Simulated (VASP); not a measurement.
# V3Sb (Pm-3n) in VASP: single point with r2SCAN

Aim: the single point of V3Sb with r2SCAN.

Everything below comes from runs of VASP 6.6.1. Logs are shortened: lines on timing, memory, paths and dates and some standing lists are left out, and cuts for length are marked.

## (1) The cell of the first run

The structure is cubic, space group Pm-3n (No. 223). Conventional cell: a = 4.940 Å, b = 4.940 Å, c = 4.940 Å, α = 90.00°, β = 90.00°, γ = 90.00°. Sb (site symmetry m-3) has 12 V at 2.76 Å within 3.6 Å. V (site symmetry -4m2) has 10 V at 2.47 to 3.03 Å and 4 Sb at 2.76 Å within 3.3 Å.

## (2) Single point, r2SCAN

File POSCAR:

```
V3Sb
1.0
    4.9400000000      0.0000000000      0.0000000000
    0.0000000000      4.9400000000      0.0000000000
    0.0000000000      0.0000000000      4.9400000000
Sb V
2 6
Direct
    0.0000000000      0.0000000000      0.0000000000
    0.5000000000      0.5000000000      0.5000000000
    0.2500000000      0.0000000000      0.5000000000
    0.5000000000      0.7500000000      0.0000000000
    0.7500000000      0.0000000000      0.5000000000
    0.5000000000      0.2500000000      0.0000000000
    0.0000000000      0.5000000000      0.7500000000
    0.0000000000      0.5000000000      0.2500000000
```

File INCAR.step1:

```
PREC     = Accurate       # precision mode
ENCUT    = 520            # plane-wave cutoff, eV
ISMEAR   = -1             # smearing method
SIGMA    = 0.1            # smearing width, eV
LREAL    = F              # projectors in reciprocal space
LASPH    = T              # aspherical terms in the spheres
NELM     = 60             # most SCF steps
NBANDS   = 54             # bands
GGA      = PE             # functional
ALGO     = Normal         # electronic algorithm
EDIFF    = 1E-4           # SCF threshold, eV
LWAVE    = T              # write WAVECAR
LCHARG   = F              # write CHGCAR
```

File INCAR.step2:

```
PREC     = Accurate       # precision mode
ENCUT    = 520            # plane-wave cutoff, eV
EDIFF    = 1E-6           # SCF threshold, eV
ISMEAR   = -1             # smearing method
SIGMA    = 0.1            # smearing width, eV
LREAL    = F              # projectors in reciprocal space
LASPH    = T              # aspherical terms in the spheres
NELM     = 60             # most SCF steps
ALGO     = Normal         # electronic algorithm
ISIF     = 2              # what is computed and relaxed
LWAVE    = F              # write WAVECAR
LCHARG   = F              # write CHGCAR
METAGGA  = R2SCAN         # meta-GGA
LMIXTAU  = T            
NBANDS   = 54             # bands
ISTART   = 1
```

File KPOINTS:

```
regular mesh
0
Gamma
  4 4 4
```

Potentials or basis: VASP PAW PBE potentials, release 64 (Sb, V_sv).

Started as:

```console
$ cat potpaw_PBE.64/Sb/POTCAR potpaw_PBE.64/V_sv/POTCAR > POTCAR
$ cp INCAR.step1 INCAR
$ mpirun -np 1 vasp_std > vasp.out
$ cp INCAR.step2 INCAR
$ mpirun -np 1 vasp_std > vasp.out
```

OUTCAR:

```text
PREC = Accurate
   ENCUT = 520
   EDIFF = 1E-6
   ISMEAR = -1
   LREAL = F
   LASPH = T
   NELM = 60
   ISIF = 2
   METAGGA = R2SCAN
   ISTART = 1

 ion  position               nearest neighbor table
   1  0.000  0.000  0.000-   3 2.76   4 2.76   5 2.76   6 2.76   7 2.76   8 2.76   3 2.76   5 2.76
                             7 2.76   8 2.76   4 2.76   6 2.76
   2  0.500  0.500  0.500-   3 2.76   4 2.76   5 2.76   6 2.76   7 2.76   8 2.76   4 2.76   6 2.76
                             3 2.76   5 2.76   7 2.76   8 2.76
   3  0.250  0.000  0.500-   5 2.47   5 2.47   1 2.76   1 2.76   2 2.76   2 2.76
   4  0.500  0.750  0.000-   6 2.47   6 2.47   1 2.76   2 2.76   2 2.76   1 2.76
   5  0.750  0.000  0.500-   3 2.47   3 2.47   1 2.76   1 2.76   2 2.76   2 2.76
   6  0.500  0.250  0.000-   4 2.47   4 2.47   1 2.76   2 2.76   2 2.76   1 2.76
   7  0.000  0.500  0.750-   8 2.47   8 2.47   1 2.76   2 2.76   1 2.76   2 2.76
   8  0.000  0.500  0.250-   7 2.47   7 2.47   1 2.76   2 2.76   1 2.76   2 2.76

  LATTYP: Found a simple cubic cell.
 ALAT       =     4.9400000000

  Lattice vectors:

 A1 = (   4.9400000000,   0.0000000000,   0.0000000000)
 A2 = (   0.0000000000,   4.9400000000,   0.0000000000)
 A3 = (   0.0000000000,   0.0000000000,   4.9400000000)

Analysis of symmetry for initial positions (statically):
=====================================================================
 Subroutine PRICEL returns:
 Original cell was already a primitive cell.

 Routine SETGRP: Setting up the symmetry group for a
 simple cubic supercell.

 Subroutine GETGRP returns: Found 48 space group operations
 (whereof 24 operations were pure point group operations)
 out of a pool of 48 trial point group operations.

The static configuration has the point symmetry T_h .
 The point group associated with its full space group is O_h .

Analysis of symmetry for dynamics (positions and initial velocities):
=====================================================================
 Subroutine PRICEL returns:
 Original cell was already a primitive cell.

 Routine SETGRP: Setting up the symmetry group for a
 simple cubic supercell.

 Subroutine GETGRP returns: Found 48 space group operations
 (whereof 24 operations were pure point group operations)
 out of a pool of 48 trial point group operations.

The dynamic configuration has the point symmetry T_h .
 The point group associated with its full space group is O_h .

 Subroutine INISYM returns: Found 48 space group operations
 (whereof 24 operations are pure point group operations),
 and found     1 'primitive' translations

----------------------------------------------------------------------------------------

                                     Primitive cell

  volume of cell :     120.5538

  direct lattice vectors                    reciprocal lattice vectors
     4.940000000  0.000000000  0.000000000     0.202429150  0.000000000  0.000000000
     0.000000000  4.940000000  0.000000000     0.000000000  0.202429150  0.000000000
     0.000000000  0.000000000  4.940000000     0.000000000  0.000000000  0.202429150

  length of vectors
     4.940000000  4.940000000  4.940000000     0.202429150  0.202429150  0.202429150

  position of ions in fractional coordinates (direct lattice)
     0.000000000  0.000000000  0.000000000
     0.500000000  0.500000000  0.500000000
     0.250000000  0.000000000  0.500000000
     0.500000000  0.750000000  0.000000000
     0.750000000  0.000000000  0.500000000
     0.500000000  0.250000000  0.000000000
     0.000000000  0.500000000  0.750000000
     0.000000000  0.500000000  0.250000000

  ion indices of the primitive-cell ions
   primitive index   ion index
                 1           1
                 2           2
                 3           3
                 4           4
                 5           5
                 6           6
                 7           7
                 8           8

----------------------------------------------------------------------------------------

 KPOINTS: regular mesh

Automatic generation of k-mesh.
 Grid dimensions read from file:
 generate k-points for:    4    4    4

 Generating k-lattice:

  Cartesian coordinates                     Fractional coordinates (reciprocal lattice)
     0.050607287  0.000000000  0.000000000     0.250000000  0.000000000  0.000000000
     0.000000000  0.050607287  0.000000000     0.000000000  0.250000000  0.000000000
     0.000000000  0.000000000  0.050607287     0.000000000  0.000000000  0.250000000

  Length of vectors
     0.050607287  0.050607287  0.050607287

  Shift w.r.t. Gamma in fractional coordinates (k-lattice)
     0.000000000  0.000000000  0.000000000

 Subroutine IBZKPT returns following result:
 ===========================================

 Found     10 irreducible k-points:

 Following reciprocal coordinates:
            Coordinates               Weight
  0.000000  0.000000  0.000000      1.000000
  0.250000  0.000000  0.000000      6.000000
  0.500000  0.000000  0.000000      3.000000
  0.250000  0.250000  0.000000     12.000000
  0.500000  0.250000  0.000000     12.000000
  0.500000  0.500000  0.000000      3.000000
  0.250000  0.250000  0.250000      8.000000
  0.500000  0.250000  0.250000     12.000000
  0.500000  0.500000  0.250000      6.000000
  0.500000  0.500000  0.500000      1.000000
   k-points           NKPTS =     10   k-points in BZ     NKDIM =     10   number of bands    NBANDS=     54
   number of dos      NEDOS =    301   number of ions     NIONS =      8
   total plane-waves  NPLWV =  64000
   dimension x,y,z NGX =    40 NGY =   40 NGZ =   40
   dimension x,y,z NGXF=    80 NGYF=   80 NGZF=   80
   ions per type =               2   6
   NGX,Y,Z   is equivalent  to a cutoff of  13.46, 13.46, 13.46 a.u.
   NGXF,Y,Z  is equivalent  to a cutoff of  26.92, 26.92, 26.92 a.u.
 SYSTEM =  unknown system
   PREC   = accura    normal or accurate (medium, high low for compatibility)
   ISTART =      1    job   : 0-new  1-cont  2-samecut
   ICHARG =      0    charge: 1-file 2-atom 10-const
   ISPIN  =      1    spin polarized calculation?
   LNONCOLLINEAR =      F non collinear calculations
   LSORBIT =      F    spin-orbit coupling
   LASPH  =      T    aspherical Exc in radial PAW
   ENCUT  =  520.0 eV  38.22 Ry    6.18 a.u.   9.19  9.19  9.19*2*pi/ulx,y,z
   NELM   =     60;   NELMIN=  2; NELMDL=  0     # of ELM steps
   EDIFF  = 0.1E-05   stopping-criterion for ELM
   LREAL  =      F    real-space projection
   EDIFFG = 0.1E-04   stopping-criterion for IOM
   NSW    =      0    number of steps for IOM
   IBRION =     -1    ionic relax: 0-MD 1-quasi-New 2-CG
   NFREE  =      0    steps in history (QN), initial steepest desc. (CG)
   ISIF   =      2    stress and relaxation
   ISYM   =      2    0-nonsym 1-usesym 2-fastsym
   POTIM  = 0.5000    time-step for ionic-motion
   TEBEG  =    0.0;   TEEND  =   0.0 temperature during run
   PSTRESS=    0.0 pullay stress
   NELECT =      88.0000    total number of electrons
   NUPDOWN=      -1.0000    fix difference up-down
   EMIN   =  10.00;   EMAX   =-10.00  energy-range for DOS
   EFERMI =   0.00;   METHOD = LEGACY
   ISMEAR =    -1;   SIGMA  =   0.10  broadening in eV -4-tet -1-fermi 0-gaus
   EFERMI_NEDOS =   21; number of points for ismear=-14 and -15
   IALGO  =     38    algorithm
   IMIX   =      4    mixing-type and parameters
     AMIX     =   0.40;   BMIX     =  1.00
     AMIX_MAG =   1.60;   BMIX_MAG =  1.00
  volume/ion in A,a.u.               =      15.07       101.69
  Fermi-wavevector in a.u.,A,eV,Ry     =   1.474038  2.785529 29.562588  2.172789
  Thomas-Fermi vector in A             =   2.588858
   LORBIT       =      0    0 simple, 1 ext, 2 COOP (PROOUT), +10 PAW based schemes
   METAGGA = R2SCAN    functional components
   LHFCALC =     F    Hartree Fock is set to
   AEXX    =    0.0000 exact exchange contribution
   IVDW    =     0    specifies the selected vdW correction
   LEPSILON=     F    determine dielectric tensor
   LRPA    =     F    only Hartree local field effects (RPA)
 non-spin polarized calculation
  energy-cutoff  :      520.00
  volume of cell :      120.55
 maximum number of plane-waves:      3294
 NGX is ok and might be reduce to    40
   NGX = 19   NGY = 19   NGZ = 19

 number of electron      88.0000031 magnetization

 Free energy of the ion-electron system (eV)
  ---------------------------------------------------
  ext. energy  EPLUGINS =         0.00000000
  ---------------------------------------------------
  free energy    TOTEN  =      -138.36474450 eV

  energy without entropy =     -138.20379027  energy(sigma->0) =     -138.28426739

 E-fermi :  10.8917     XC(G=0): -13.4767

 val. band max:       10.7941527885   @ k =   0.5000   0.5000   0.5000
 cond. band min:      10.9107323175   @ k =   0.5000   0.5000   0.0000
 fundamental gap:      0.1165795291
 Fermi energy:        10.8917473119

 k-point     1 :       0.0000    0.0000    0.0000
  band No.  band energies     occupation
      1     -55.7826      2.00000
      2     -55.7380      2.00000
      3     -55.7380      2.00000
      4     -55.6018      2.00000
      5     -55.6018      2.00000
      6     -55.6018      2.00000
[... 46 lines left out ...]
     53      13.3083      0.00000
     54      13.3090      0.00000

 k-point     2 :       0.2500    0.0000    0.0000
  band No.  band energies     occupation
      1     -55.7725      2.00000
      2     -55.7429      2.00000
      3     -55.7220      2.00000
      4     -55.6237      2.00000
      5     -55.6018      2.00000
      6     -55.6018      2.00000
[... 46 lines left out ...]
     53      13.0463      0.00000
     54      13.2694      0.00000
[... 397 lines left out ...]
     53      12.5309      0.00000
     54      12.7552      0.00000

 k-point    10 :       0.5000    0.5000    0.5000
  band No.  band energies     occupation
      1     -55.6779      2.00000
      2     -55.6779      2.00000
      3     -55.6779      2.00000
      4     -55.6779      2.00000
      5     -55.6779      2.00000
      6     -55.6779      2.00000
[... 46 lines left out ...]
     53      12.4386      0.00000
     54      12.4386      0.00000

------------------------ aborting loop because EDIFF is reached ----------------------------------------

  FORCE on cell =-STRESS in cart. coord.  units (eV):
  Direction    XX          YY          ZZ          XY          YZ          ZX
  --------------------------------------------------------------------------------------
  -------------------------------------------------------------------------------------
  Total       -2.3804712     -2.3804712     -2.3804712      0.0000000     -0.0000000     -0.0000000
  in kB      -31.6368083    -31.6368083    -31.6368083      0.0000000     -0.0000000     -0.0000000
  external PRESSURE =     -31.6368083 kB  Pullay stress =       0.0000000 kB

 VOLUME and BASIS-vectors are now :
 -----------------------------------------------------------------------------
  energy-cutoff  :      520.00
  volume of cell :      120.55
      direct lattice vectors                 reciprocal lattice vectors
     4.940000000  0.000000000  0.000000000     0.202429150  0.000000000  0.000000000
     0.000000000  4.940000000  0.000000000     0.000000000  0.202429150  0.000000000
     0.000000000  0.000000000  4.940000000     0.000000000  0.000000000  0.202429150

 POSITION                                       TOTAL-FORCE (eV/Angst)
 -----------------------------------------------------------------------------------
      0.00000      0.00000      0.00000         0.000000      0.000000     -0.000000
      2.47000      2.47000      2.47000         0.000000      0.000000     -0.000000
      1.23500      0.00000      2.47000         0.000000      0.000000     -0.000000
      2.47000      3.70500      0.00000        -0.000000      0.000000     -0.000000
      3.70500      0.00000      2.47000        -0.000000     -0.000000      0.000000
      2.47000      1.23500      0.00000         0.000000      0.000000      0.000000
      0.00000      2.47000      3.70500        -0.000000      0.000000     -0.000000
      0.00000      2.47000      1.23500         0.000000      0.000000      0.000000
 -----------------------------------------------------------------------------------
    total drift:                               -0.000000     -0.000000      0.000000

  FREE ENERGIE OF THE ION-ELECTRON SYSTEM (eV)
  ---------------------------------------------------
  free  energy   TOTEN  =      -138.3647445039 eV

  energy  without entropy=     -138.2037902746  energy(sigma->0) =     -138.28426739
```

Wall time 5.4 min (1 thread of Intel Xeon Platinum 8375C at 2.90GHz (Ice Lake), shared host); peak memory 0.28 GiB.

Results:

```
Free energy            : -138.3647 eV
Pressure               : -3.2 GPa
Band gap on the k mesh : zero (band 44 reaches 11.01 eV, above the bottom of band 45 at 10.76 eV)
```

Caveat: the PAW data sets were made with another functional, which shifts forces and pressure a little; spin-orbit coupling is left out, which moves the levels of the heavy elements.
